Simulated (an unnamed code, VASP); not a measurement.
**Sr2CuP2O8: VASP beside the unnamed code**

Aim: how closely do two programs agree when they are given the same cell, functional and k mesh?

Main program and level: unnamed code; plane waves, with VASP 6.6.1 beside it; single point at PBE, DFT+U.

### 1. The starting structure

It takes space group C2/m (No. 12, monoclinic). Conventional cell: a = 11.651 Å, b = 5.133 Å, c = 6.679 Å, α = 90.00°, β = 106.38°, γ = 90.00°. Nearest to Sr lie 9 O at 2.49 to 2.95 Å. Cu has 4 O at 1.96 Å nearest. P has 4 O at 1.53 to 1.58 Å nearest. Nearest to O lie 1 P at 1.58 Å and 1 Cu at 1.96 Å and 2 Sr at 2.70 to 2.79 Å. Nearest to O lie 1 P at 1.55 Å and 3 Sr at 2.74 to 2.95 Å. Nearest to O lie 1 P at 1.53 Å and 2 Sr at 2.49 to 2.56 Å. Farther neighbours and most contacts between anions are not listed.

As a file:

```
Sr Cu P O
1.0
     5.82573   -2.56645    0.00000
     5.82573    2.56645    0.00000
    -1.88320    0.00000    6.40849
Sr Cu P O
2 1 2 8
Direct
  0.17057 0.17057 0.21670
  0.82943 0.82943 0.78330
  0.50000 0.50000 0.50000
  0.85751 0.85751 0.28987
  0.14249 0.14249 0.71013
  0.88560 0.37585 0.56350
  0.62415 0.11440 0.43650
  0.11440 0.62415 0.43650
  0.37585 0.88560 0.56350
  0.72870 0.72870 0.14154
  0.04968 0.04968 0.83235
  0.95032 0.95032 0.16765
  0.27130 0.27130 0.85846
```

### 2. VASP: single point, PBE, DFT+U

A single point gives forces, pressure and levels at one fixed geometry, so differences don't come from the geometry; what else differs is listed under the comparison.

Lines of VASP's logs that name or quote its potential files are left out.

The input, INCAR:

```
SYSTEM = Sr2CuP2O8
PREC = Normal
ENCUT = 480
EDIFF = 1E-06
NELM = 150
ISMEAR = -1
SIGMA = 0.1
LREAL = .FALSE.
ALGO = Normal
GGA = PE
NBANDS = 53
ISPIN = 2
MAGMOM = 0 0 1 0 0 0 0 0 0 0 0 0 0
LDAU = .TRUE.
LDAUTYPE = 2
LDAUL = -1 2 -1 -1
LDAUU = 0 6 0 0
LDAUJ = 0 0 0 0
LDAUPRINT = 1
LASPH = .TRUE.
LMAXMIX = 4
LORBIT = 11
LWAVE = .FALSE.
LCHARG = .TRUE.
KPAR = 4
AMIX = 0.2
BMIX = 1E-04
AMIX_MAG = 0.8
BMIX_MAG = 1E-04
```

The input, POSCAR:

```
Sr2CuP2O8
1.0
    5.8257320000     -2.5664470000      0.0000000000
    5.8257320000      2.5664470000      0.0000000000
   -1.8832000000      0.0000000000      6.4084910000
Sr Cu P O
2 1 2 8
Direct
    0.1705680000      0.1705680000      0.2166990000
    0.8294320000      0.8294320000      0.7833010000
    0.5000000000      0.5000000000      0.5000000000
    0.8575070000      0.8575070000      0.2898720000
    0.1424930000      0.1424930000      0.7101280000
    0.8855960000      0.3758520000      0.5635040000
    0.6241480000      0.1144040000      0.4364960000
    0.1144040000      0.6241480000      0.4364960000
    0.3758520000      0.8855960000      0.5635040000
    0.7287030000      0.7287030000      0.1415430000
    0.0496820000      0.0496820000      0.8323490000
    0.9503180000      0.9503180000      0.1676510000
    0.2712970000      0.2712970000      0.8584570000
```

The input, KPOINTS:

```
Automatic mesh
0
Gamma
6 6 4
0 0 0
```

The projector-augmented-wave data sets are Sr_sv, Cu, P and O (PBE family, release 64).

On the command line:

```
$ mpirun -np 4 vasp_std
```

Numbers of over 12 decimals in the logs are rounded to 6 here.

What it wrote:

```text
[banner, memory and clock lines left out]
running    4 mpi-ranks, on    1 nodes
 distrk:  each k-point on    1 cores,    4 groups
 distr:  one band on    1 cores,    1 groups

 POSCAR found type information on POSCAR SrCuP O
 POSCAR found :  4 types and      13 ions
 LDA part: xc-table for (Slater+PW92), standard interpolation
 POSCAR, INCAR and KPOINTS ok, starting setup
 FFT: planning ... GRIDC
 FFT: planning ... GRID_SOFT
 FFT: planning ... GRID
 WAVECAR not read
 entering main loop
       N       E                     dE             d eps       ncg     rms          rms(c)
DAV:   1     0.951391750969E+03    0.95139E+03   -0.41914E+04  9964   0.163E+03
DAV:   2     0.258762435067E+02   -0.92552E+03   -0.88311E+03 11713   0.435E+02
DAV:   3    -0.944130886647E+02   -0.12029E+03   -0.11893E+03 12899   0.171E+02
DAV:   4    -0.998956231727E+02   -0.54825E+01   -0.54639E+01 14840   0.367E+01
DAV:   5    -0.100184100768E+03   -0.28848E+00   -0.28830E+00 16832   0.596E+00    0.374E+01
DAV:   6    -0.900349063142E+02    0.10149E+02   -0.25021E+01 14744   0.418E+01    0.284E+01
DAV:   7    -0.878458851900E+02    0.21890E+01   -0.17266E+01 14896   0.581E+01    0.174E+01
DAV:   8    -0.879027422921E+02   -0.56857E-01   -0.40234E+00 14235   0.430E+01    0.677E+00
DAV:   9    -0.880373015825E+02   -0.13456E+00   -0.55749E-01 15152   0.193E+01    0.185E+00
DAV:  10    -0.880169790996E+02    0.20322E-01   -0.36566E-01 14728   0.187E+01    0.119E+00
DAV:  11    -0.880226919808E+02   -0.57129E-02   -0.10240E-01 14768   0.387E+00    0.769E-01
DAV:  12    -0.880239014473E+02   -0.12095E-02   -0.16724E-02 15784   0.180E+00    0.364E-01
DAV:  13    -0.880249347393E+02   -0.10333E-02   -0.49856E-03 13792   0.597E-01    0.108E-01
DAV:  14    -0.880248961304E+02    0.38609E-04   -0.86947E-04 15680   0.584E-01    0.571E-02
DAV:  15    -0.880249240321E+02   -0.27902E-04   -0.20779E-04 15648   0.256E-01    0.373E-02
DAV:  16    -0.880249275085E+02   -0.34763E-05   -0.53223E-05 14072   0.388E-02    0.134E-02
DAV:  17    -0.880249299101E+02   -0.24016E-05   -0.76573E-06 13376   0.172E-02    0.859E-03
DAV:  18    -0.880249302453E+02   -0.33516E-06   -0.34391E-06 10280   0.198E-02
   1 F= -.88024930E+02 E0= -.88024919E+02  d E =-.225529E-04  mag=     1.0000
```

Parts of OUTCAR (step 2):

```text
ion  position               nearest neighbor table
   1  0.171  0.171  0.217-  12 2.49  11 2.56   7 2.70   8 2.70  10 2.74  10 2.74   6 2.79   9 2.79
                            13 2.95   5 3.31   4 3.31   4 3.31   5 3.40   3 3.77   4 3.81   2 4.21
   2  0.829  0.829  0.783-  11 2.49  12 2.56   6 2.70   9 2.70  13 2.74  13 2.74   8 2.79   7 2.79
                            10 2.95   4 3.31   5 3.31   5 3.31   4 3.40   3 3.77   5 3.81   1 4.21
   3  0.500  0.500  0.500-   6 1.96   7 1.96   8 1.96   9 1.96   1 3.77   2 3.77
   4  0.858  0.858  0.290-  12 1.53  10 1.55   7 1.58   8 1.58   2 3.31   1 3.31   1 3.31   2 3.40
                             1 3.81
   5  0.142  0.142  0.710-  11 1.53  13 1.55   6 1.58   9 1.58   1 3.31   2 3.31   2 3.31   1 3.40
                             2 3.81
   6  0.886  0.376  0.564-   5 1.58   3 1.96   2 2.70   1 2.79
   7  0.624  0.114  0.436-   4 1.58   3 1.96   1 2.70   2 2.79
   8  0.114  0.624  0.436-   4 1.58   3 1.96   1 2.70   2 2.79
   9  0.376  0.886  0.564-   5 1.58   3 1.96   2 2.70   1 2.79
  10  0.729  0.729  0.142-   4 1.55   1 2.74   1 2.74   2 2.95
  11  0.050  0.050  0.832-   5 1.53   2 2.49   1 2.56
  12  0.950  0.950  0.168-   4 1.53   1 2.49   2 2.56
  13  0.271  0.271  0.858-   5 1.55   2 2.74   2 2.74   1 2.95

  LATTYP: Found a base centered monoclinic cell.
 ALAT       =    11.6514640000
 B/A-ratio  =     0.4405363995
 C/A-ratio  =     0.5732722507
 COS(beta)  =    -0.2819389173

 Subroutine GETGRP returns: Found  4 space group operations
 (whereof  4 operations were pure point group operations)

The static configuration has the point symmetry C_2h.

 Found     47 irreducible k-points:

   k-points           NKPTS =     47   k-points in BZ     NKDIM =     47   number of bands    NBANDS=     53

   dimension x,y,z NGX =    36 NGY =   36 NGZ =   36
   dimension x,y,z NGXF=    72 NGYF=   72 NGZF=   72

   ENCUT  =  480.0 eV  35.28 Ry    5.94 a.u.  11.37 11.37 11.93*2*pi/ulx,y,z

   NELECT =      89.0000    total number of electrons

 k-points in reciprocal lattice and weights: Automatic mesh
   0.00000000  0.00000000  0.00000000       0.007
   0.16666667  0.00000000  0.00000000       0.028
   0.33333333  0.00000000 -0.00000000       0.028
   0.50000000  0.00000000  0.00000000       0.014
   0.16666667  0.16666667  0.00000000       0.014
   0.33333333  0.16666667 -0.00000000       0.028
   0.50000000  0.16666667  0.00000000       0.028
  -0.33333333  0.16666667  0.00000000       0.028
  -0.16666667  0.16666667  0.00000000       0.014
[...]
-0.33333333  0.33333333  0.50000000       0.014
   0.50000000  0.50000000  0.50000000       0.007

atom =   3  type =  2  l = 2

 onsite density matrix

spin component  1

  1.0258  0.0155  0.0000  0.0000  0.0000
  0.0155  0.9815  0.0000  0.0000  0.0000
  0.0000  0.0000  0.9696  0.0048  0.0006
  0.0000  0.0000  0.0048  0.9758  0.0027
  0.0000  0.0000  0.0006  0.0027  0.9811

spin component  2

  0.3772 -0.2033  0.0000  0.0000  0.0000
 -0.2033  0.9062  0.0000  0.0000  0.0000
  0.0000  0.0000  0.9660  0.0063  0.0006
  0.0000  0.0000  0.0063  0.9737  0.0029
  0.0000  0.0000  0.0006  0.0029  0.9804

 occupancies and eigenvectors

[...]
o =  0.9827  v =  0.0000  0.0000  0.2133  0.4759  0.8533  0.0000  0.0000  0.0000  0.0000  0.0000      0.0000  0.0000  0.0000  0.0000  0.0000  0.0000  0.0000  0.0000  0.0000  0.0000
  o =  1.0307  v = -0.9536 -0.3011  0.0000  0.0000  0.0000  0.0000  0.0000  0.0000  0.0000  0.0000      0.0000  0.0000  0.0000  0.0000  0.0000  0.0000  0.0000  0.0000  0.0000  0.0000

 average (electrostatic) potential at core
       1 -37.1516       2 -37.1516       3 -69.1200       4 -87.4753       5 -87.4753
       6 -72.8580       7 -72.8580       8 -72.8580       9 -72.8580      10 -72.1924
      11 -72.3160      12 -72.3160      13 -72.1924

 E-fermi :   2.2047

 spin component 1
 k-point     1 :       0.0000    0.0000    0.0000
  band No.  band energies     occupation
    ...
     41       0.4473      1.00000
     42       0.5861      1.00000
     43       0.6600      1.00000
     44       0.7487      1.00000
     45       0.9822      1.00000
     46       5.5747      0.00000
     47       7.5332      0.00000
     48       8.4090      0.00000
     49       9.0277      0.00000
     50       9.0723      0.00000
    ...

 k-point     2 :       0.1667    0.0000    0.0000
  band No.  band energies     occupation
    ...
     41       0.4773      1.00000
     42       0.5066      1.00000
     43       0.5825      1.00000
     44       0.6984      1.00000
     45       0.9300      1.00000
     46       5.9611      0.00000
     47       7.6900      0.00000
     48       8.5032      0.00000
     49       8.7629      0.00000
     50       8.8791      0.00000
    ...

 k-point     3 :       0.3333    0.0000   -0.0000
  band No.  band energies     occupation
    ...
     41       0.3612      1.00000
     42       0.4563      1.00000
     43       0.4992      1.00000
     44       0.5706      1.00000
     45       0.9337      1.00000
     46       6.8423      0.00000
     47       7.9453      0.00000
     48       8.4025      0.00000
     49       8.6167      0.00000
     50       8.7209      0.00000
    ...

 k-point     4 :       0.5000    0.0000    0.0000
  band No.  band energies     occupation
    ...
     41       0.3182      1.00000
     42       0.3621      1.00000
     43       0.4740      1.00000
     44       0.6175      1.00000
     45       0.9080      1.00000
     46       7.3790      0.00000
     47       7.9519      0.00000
     48       8.4595      0.00000
     49       8.6601      0.00000
     50       8.7268      0.00000
    ...

 k-point     5 :       0.1667    0.1667    0.0000
  band No.  band energies     occupation
    ...
     41       0.4893      1.00000
     42       0.5926      1.00000
     43       0.6536      1.00000
     44       0.8115      1.00000
     45       1.0421      0.99999
     46       5.8081      0.00000
     47       7.6333      0.00000
     48       8.4469      0.00000
     49       8.7392      0.00000
     50       8.9694      0.00000
    ...

 k-point     6 :       0.3333    0.1667   -0.0000
  band No.  band energies     occupation
    ...
     41       0.5095      1.00000
     42       0.5530      1.00000
     43       0.6265      1.00000
     44       0.7232      1.00000
     45       1.0152      0.99999
     46       6.3505      0.00000
     47       7.8474      0.00000
     48       8.4472      0.00000
     49       8.6079      0.00000
     50       8.8134      0.00000
    ...

  Total       -0.6210702     -0.7620579     -0.2204066      0.0000000      0.0000000     -0.2357522
  in kB       -5.1925742     -6.3713285     -1.8427509      0.0000000      0.0000000     -1.9710507
  external PRESSURE =      -4.4688845 kB  Pullay stress =       0.0000000 kB

  energy-cutoff  :      480.00
  volume of cell :      191.63
      direct lattice vectors                 reciprocal lattice vectors
     5.825732000 -2.566447000  0.000000000     0.085826125 -0.194821869  0.025220876
     5.825732000  2.566447000  0.000000000     0.085826125  0.194821869  0.025220876
    -1.883200000  0.000000000  6.408491000     0.000000000  0.000000000  0.156042975

 POSITION                                       TOTAL-FORCE (eV/Angst)
 -----------------------------------------------------------------------------------
      1.57928      0.00000      1.38871         0.038842     -0.000000      0.021296
      8.18898      0.00000      5.01978        -0.038842     -0.000000     -0.021296
      4.88413      0.00000      3.20425        -0.000000     -0.000000      0.000000
      9.44532      0.00000      1.85764        -0.164820     -0.000000      0.113155
      0.32294      0.00000      4.55085         0.164820     -0.000000     -0.113155
      6.28767     -1.30823      3.61121        -0.170515      0.079813     -0.018211
      3.48060     -1.30823      2.79728         0.170515      0.079813      0.018211
      3.48060      1.30823      2.79728         0.170515     -0.079813      0.018211
      6.28767      1.30823      3.61121        -0.170515     -0.079813     -0.018211
      8.22390      0.00000      0.90708        -0.010022     -0.000000     -0.036874
     -0.98861      0.00000      5.33410        -0.062395     -0.000000      0.027392
     10.75688      0.00000      1.07439         0.062395     -0.000000     -0.027392
      1.54436      0.00000      5.50141         0.010022     -0.000000      0.036874
 -----------------------------------------------------------------------------------
    total drift:                                0.000000      0.000000      0.000000

  FREE ENERGIE OF THE ION-ELECTRON SYSTEM (eV)
  ---------------------------------------------------
  free  energy   TOTEN  =       -88.0249302453 eV

  energy  without entropy=      -88.0249076923  energy(sigma->0) =      -88.02491897

 total charge
# of ion       s       p       d       tot
------------------------------------------
    1        1.995   5.788   0.164   7.947
    2        1.995   5.788   0.164   7.947
    3        0.340   0.347   9.117   9.804
    4        0.919   1.507   0.000   2.426
    5        0.919   1.507   0.000   2.426
    6        1.566   3.574   0.000   5.140
    7        1.566   3.574   0.000   5.140
    8        1.566   3.574   0.000   5.140
    9        1.566   3.574   0.000   5.140
   10        1.572   3.550   0.000   5.122
   11        1.573   3.590   0.000   5.163
   12        1.573   3.590   0.000   5.163
   13        1.572   3.550   0.000   5.122
--------------------------------------------------
tot         18.723  43.510   9.446  71.679

 magnetization (x)
# of ion       s       p       d       tot
------------------------------------------
    1       -0.000  -0.000   0.000   0.000
    2       -0.000  -0.000   0.000   0.000
    3       -0.002  -0.000   0.730   0.727
    4        0.000   0.001   0.000   0.002
    5        0.000   0.001   0.000   0.002
    6        0.005   0.048   0.000   0.053
    7        0.005   0.048   0.000   0.053
    8        0.005   0.048   0.000   0.053
    9        0.005   0.048   0.000   0.053
   10        0.000   0.012   0.000   0.012
   11       -0.000   0.000   0.000   0.000
   12       -0.000   0.000   0.000   0.000
   13        0.000   0.012   0.000   0.012
--------------------------------------------------
tot          0.017   0.221   0.730   0.969

[... 6 further parts left out ...]
```

The run ends at a pressure of -0.45 GPa, with forces up to 0.20 eV/Å.

[end of part 1 of 2]

[Lines on the potential files, build, host, timing and source positions are cut from VASP's logs without a mark.]

[Logs are printed without paths, hosts, clocks, repeated set-up lines and the standing remarks that a program may print on its own settings, such as how far it seeks lower states.]

[Hosts, paths, dates, database ids (printed as entryN), source tags and the programs' standing remarks are cut or masked in the printed files.]
